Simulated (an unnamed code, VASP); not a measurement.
**Ta27CuN27 in two plane-wave programs**

Aim: how closely do two programs agree when they are given the same cell, functional and k mesh? The structure shown is the end of the VASP relaxation below.

Program: the unnamed code. Level of theory: plane waves, with VASP 6.6.1 beside it; single point at PBEsol. Results are calculated unless marked as measured.

### Step 1. The starting structure

The cell holds 55 atoms: 27 Ta, 27 N and 1 Cu. Cell: a = 8.775 Å, b = 8.775 Å, c = 8.606 Å, α = 90.0°, β = 90.0°, γ = 120.0°. It derives from TaN. Nearest the centre at fractional (0.083, 0.208, 0.167): Cu55 at 1.43 Å, Ta4 at 1.70 Å, Ta1 at 1.70 Å, Ta13 at 2.00 Å, N46 at 2.09 Å, N47 at 2.16 Å, N31 at 2.32 Å, N28 at 2.33 Å.

Structure file:

```xyz
55
Lattice="8.7749 0.0000 0.0000 -4.3874 7.5993 0.0000 0.0000 0.0000 8.6057" Properties=species:S:1:pos:R:3 pbc="T T T"
Ta    4.3854    7.4902    1.3491
Ta    4.3846    7.4896    4.3494
Ta    4.3847    7.5958    7.1520
Ta    7.2195    2.5811    1.3487
Ta    7.2192    2.5800    4.3496
Ta    7.3112    2.5273    7.1522
Ta    5.8462    5.0609    1.4113
Ta    5.8458    5.0603    4.2865
Ta    5.8501    5.0625    7.1519
Ta   -1.4506    7.5867    1.4020
Ta   -1.4513    7.5867    4.2973
Ta   -1.4651    7.5944    7.1528
Ta    1.5508    2.5808    1.3492
Ta    1.5507    2.5805    4.3494
Ta    1.4584    2.5273    7.1521
Ta   -0.0019    5.0777    1.4024
Ta   -0.0024    5.0776    4.2971
Ta   -0.0025    5.0610    7.1527
Ta    1.4467    7.5868    1.4024
Ta    1.4460    7.5869    4.2974
Ta    1.4599    7.5942    7.1526
Ta    4.3852    2.5301    1.4108
Ta    4.3848    2.5299    4.2867
Ta    4.3853    2.5253    7.1525
Ta    2.9245    5.0608    1.4112
Ta    2.9241    5.0604    4.2865
Ta    2.9200    5.0630    7.1523
N     1.4682    0.8353    8.5788
N     1.5944    0.7624    2.8495
N     1.4682    0.8346    5.7256
N    -0.0023    3.3823    8.5792
N    -0.0020    3.5280    2.8499
N    -0.0026    3.3824    5.7253
N    -1.4627    5.9066    8.5782
N    -1.4576    5.9103    2.8495
N    -1.4640    5.9066    5.7267
N     4.3854    0.8374    8.5781
N     4.3851    0.8317    2.8491
N     4.3848    0.8382    5.7271
N     2.9507    3.3890    8.5588
N     2.9352    3.3801    2.8486
N     2.9505    3.3890    5.7460
N     1.4584    5.9068    8.5784
N     1.4535    5.9101    2.8496
N     1.4585    5.9069    5.7270
N     7.3016    0.8349    8.5795
N     7.1755    0.7627    2.8508
N     7.3013    0.8345    5.7257
N     5.8200    3.3889    8.5585
N     5.8351    3.3799    2.8489
N     5.8197    3.3884    5.7458
N     4.3852    5.8738    8.5584
N     4.3851    5.8915    2.8488
N     4.3850    5.8731    5.7460
Cu   -0.0018    1.6842    2.8499
```

### Step 2. VASP: relaxation, PBEsol

This run makes the geometry at which the two programs are then compared.

Lines of VASP's logs that name or quote its potential files are left out.

Contents of INCAR:

```
SYSTEM = Ta27CuN27
PREC = Normal
ENCUT = 400
EDIFF = 1E-05
NELM = 120
ISMEAR = 1
SIGMA = 0.15
LREAL = Auto
ALGO = Fast
GGA = PS
NBANDS = 180
LASPH = .TRUE.
LORBIT = 11
LWAVE = .FALSE.
LCHARG = .FALSE.
KPAR = 6
IBRION = 2
NSW = 60
ISIF = 2
EDIFFG = -0.05
POTIM = 0.4
MAXMIX = 40
ISYM = 0
```

Contents of POSCAR:

```
Ta27CuN27
1.0
    8.7748913130      0.0000000000      0.0000000000
   -4.3874456565      7.5992787924      0.0000000000
    0.0000000000      0.0000000000      8.6056588401
Ta N Cu
27 27 1
Direct
    0.0041082352      0.0051912133      0.1671527828
   -0.0015160170     -0.0003315556      0.4998315096
    0.0002083235     -0.0000790281      0.8337376392
   -0.0027165318      0.3355167746      0.1653309427
   -0.0018346732      0.3350117851      0.5030615344
    0.0013357967      0.3337574770      0.8311668047
    0.0077033088      0.6689833566      0.1640188865
   -0.0016625173      0.6668955812      0.4963867238
   -0.0002197513      0.6654584690      0.8361832501
    0.3319584862     -0.0071356388      0.1667635857
    0.3311069406      0.0029203771      0.5003906868
    0.3331816628     -0.0028032258      0.8375827005
    0.3365363987      0.3305310383      0.1675331085
    0.3317677058      0.3332713013      0.4970585936
    0.3363136311      0.3307826189      0.8326452191
    0.3336241941      0.6649623979      0.1661104921
    0.3318730452      0.6663154209      0.4972795979
    0.3320628041      0.6661221600      0.8325577367
    0.6664101788     -0.0007713948      0.1684171693
    0.6657502095     -0.0003596383      0.4984550135
    0.6638026538     -0.0033279284      0.8345390165
    0.6630811216      0.3313703670      0.1675015700
    0.6670577075      0.3322802998      0.4953071209
    0.6679666767      0.3340164599      0.8300508857
    0.6674998210      0.6648214921      0.1640493468
    0.6666500073      0.6661969631      0.5004709087
    0.6653915363      0.6714361459      0.8319327232
    0.2195273270      0.1127397977     -0.0008245833
    0.2225157540      0.1102173199      0.3331944936
    0.2217998639      0.1091460486      0.6682440929
    0.2200067778      0.4421555768      0.0001790274
    0.2229351251      0.4438415468      0.3313287923
    0.2213184145      0.4398115606      0.6642708847
    0.2205212664      0.7741957026      0.0000650601
    0.2232798411      0.7801431070      0.3312073128
    0.2212340755      0.7786546549      0.6609551607
    0.5617019021      0.1092723821     -0.0016961747
    0.5574658484      0.1110062805      0.3291978484
    0.5581100716      0.1133623190      0.6656209681
    0.5555532376      0.4457234726     -0.0021120527
    0.5568170040      0.4449689639      0.3317647547
    0.5520857566      0.4438506885      0.6646321397
    0.5580276043      0.7781569858      0.0018176052
    0.5562083454      0.7784696885      0.3315136030
    0.5594266997      0.7824747979      0.6659469367
    0.8873301195      0.1106957119     -0.0011185205
    0.8874719069      0.1114748131      0.3326572258
    0.8921686788      0.1111116418      0.6674194550
    0.8906629972      0.4436529065      0.0033390507
    0.8863831429      0.4423170644      0.3324821096
    0.8867834068      0.4407564149      0.6665851046
    0.8869202375      0.7814416476     -0.0001882411
    0.8862304241      0.7753871875      0.3324398968
    0.8870059524      0.7750288039      0.6645290149
    0.0822214115      0.2069627197      0.2521827802
```

Contents of KPOINTS:

```
Automatic mesh
0
Gamma
3 3 2
0 0 0
```

The projector-augmented-wave data sets are Ta, N and Cu (PBE family, release 64).

Launch:

```
$ mpirun -np 6 vasp_std
```

Numbers of over 12 decimals in the logs are rounded to 6 here.

The log of the run:

```text
[banner, memory and clock lines left out]
running    6 mpi-ranks, on    1 nodes
[...]
|                                                                             |
|           W    W    AA    RRRRR   N    N  II  N    N   GGGG   !!!           |
|           W    W   A  A   R    R  NN   N  II  NN   N  G    G  !!!           |
|           W    W  A    A  R    R  N N  N  II  N N  N  G       !!!           |
|           W WW W  AAAAAA  RRRRR   N  N N  II  N  N N  G  GGG   !            |
|           WW  WW  A    A  R   R   N   NN  II  N   NN  G    G                |
|           W    W  A    A  R    R  N    N  II  N    N   GGGG   !!!           |
|                                                                             |
|     For optimal performance we recommend to set                             |
|       NCORE = 2 up to number-of-cores-per-socket                            |
|     NCORE specifies how many cores store one orbital (NPAR=cpu/NCORE).      |
|     This setting can greatly improve the performance of VASP for DFT.       |
[...]
RMM:  18    -0.631247093506E+03    0.10758E-04   -0.83150E-04  4234   0.436E-02    0.121E-02
RMM:  19    -0.631247104930E+03   -0.11423E-04   -0.14240E-04  3835   0.244E-02    0.129E-02
RMM:  20    -0.631247103821E+03    0.11091E-05   -0.37317E-05  2376   0.128E-02
   1 F= -.63124710E+03 E0= -.63124250E+03  d E =-.631247E+03
[... from here on, the cycles between the ionic steps are left out ...]
  10 F= -.64182288E+03 E0= -.64181736E+03  d E =-.264053E+00
  11 F= -.64187236E+03 E0= -.64186695E+03  d E =-.313527E+00
  12 F= -.64199559E+03 E0= -.64199026E+03  d E =-.123235E+00
  13 F= -.64199742E+03 E0= -.64199208E+03  d E =-.125064E+00
  14 F= -.64201658E+03 E0= -.64201131E+03  d E =-.191645E-01
  15 F= -.64201719E+03 E0= -.64201191E+03  d E =-.197674E-01
  16 F= -.64202213E+03 E0= -.64201683E+03  d E =-.494373E-02
  17 F= -.64202215E+03 E0= -.64201685E+03  d E =-.496038E-02
  18 F= -.64202351E+03 E0= -.64201819E+03  d E =-.135851E-02
  19 F= -.64202351E+03 E0= -.64201820E+03  d E =-.136332E-02
  20 F= -.64202391E+03 E0= -.64201860E+03  d E =-.402696E-03
 trial-energy change:   -0.000403  1 .order   -0.000404   -0.000871    0.000064
 step:   0.9015(harm=  0.9015)  dis= 0.00167  next Energy=  -642.023916 (dE=-0.406E-03)
 reached required accuracy - stopping structural energy minimisation
```

From OUTCAR (step 2):

```text
  Total       18.8639671     18.8024130     20.8502978     -0.0049813      0.0786200      0.0411404
  in kB       52.6678225     52.4959648     58.2136187     -0.0139077      0.2195056      0.1148631
  external PRESSURE =      54.4591354 kB  Pullay stress =       0.0000000 kB

 POSITION                                       TOTAL-FORCE (eV/Angst)
 -----------------------------------------------------------------------------------
      4.38540      7.49016      1.34910        -0.001725      0.008862      0.005779
      4.38463      7.48958      4.34936         0.002552     -0.005446      0.002131
      4.38470      7.59583      7.15203         0.003850      0.004924      0.005611
      7.21952      2.58107      1.34866         0.013168     -0.009287      0.027377
      7.21915      2.58003      4.34957         0.001391      0.005065     -0.008845
      7.31118      2.52727      7.15224         0.007347     -0.001467     -0.000166
      5.84623      5.06091      1.41130         0.005909     -0.000044      0.003936
      5.84583      5.06031      4.28645         0.007578     -0.000737      0.008666
      5.85009      5.06254      7.15186         0.000864      0.003961      0.007346
     -1.45058      7.58670      1.40201        -0.008452      0.001792      0.005928
     -1.45129      7.58671      4.29731         0.001171     -0.002150     -0.015995
     -1.46511      7.59436      7.15275         0.003439     -0.005958     -0.010629
      1.55075      2.58081      1.34917         0.000241     -0.000564     -0.000410
      1.55071      2.58053      4.34940         0.005689      0.003193      0.003876
[...]
-----------------------------------------------------------------------------------
    total drift:                               -0.027758     -0.080549     -0.006079

  FREE ENERGIE OF THE ION-ELECTRON SYSTEM (eV)
  ---------------------------------------------------
  free  energy   TOTEN  =      -642.0239132583 eV

  energy  without entropy=     -642.0079843433  energy(sigma->0) =     -642.01860362

 reached required accuracy - stopping structural energy minimisation

[... 1 further part left out ...]
```

This run has no spin polarisation, although Cu can carry a moment. Its electron count is odd, so without a moment it is a metal by construction. The PAW data sets were made with PBE, which is usual practice but a small mismatch for other functionals. The data set Ta keeps the semicore shell frozen, which is cheaper and a little less accurate.

[end of part 1 of 2]

[Lines on the potential files, build, host, timing and source positions are cut from VASP's logs without a mark.]

[Logs are printed without paths, hosts, clocks, repeated set-up lines and the standing remarks that a program may print on its own settings, such as how far it seeks lower states.]

[Hosts, paths, dates, database ids (printed as entryN), source tags and the programs' standing remarks are cut or masked in the printed files.]
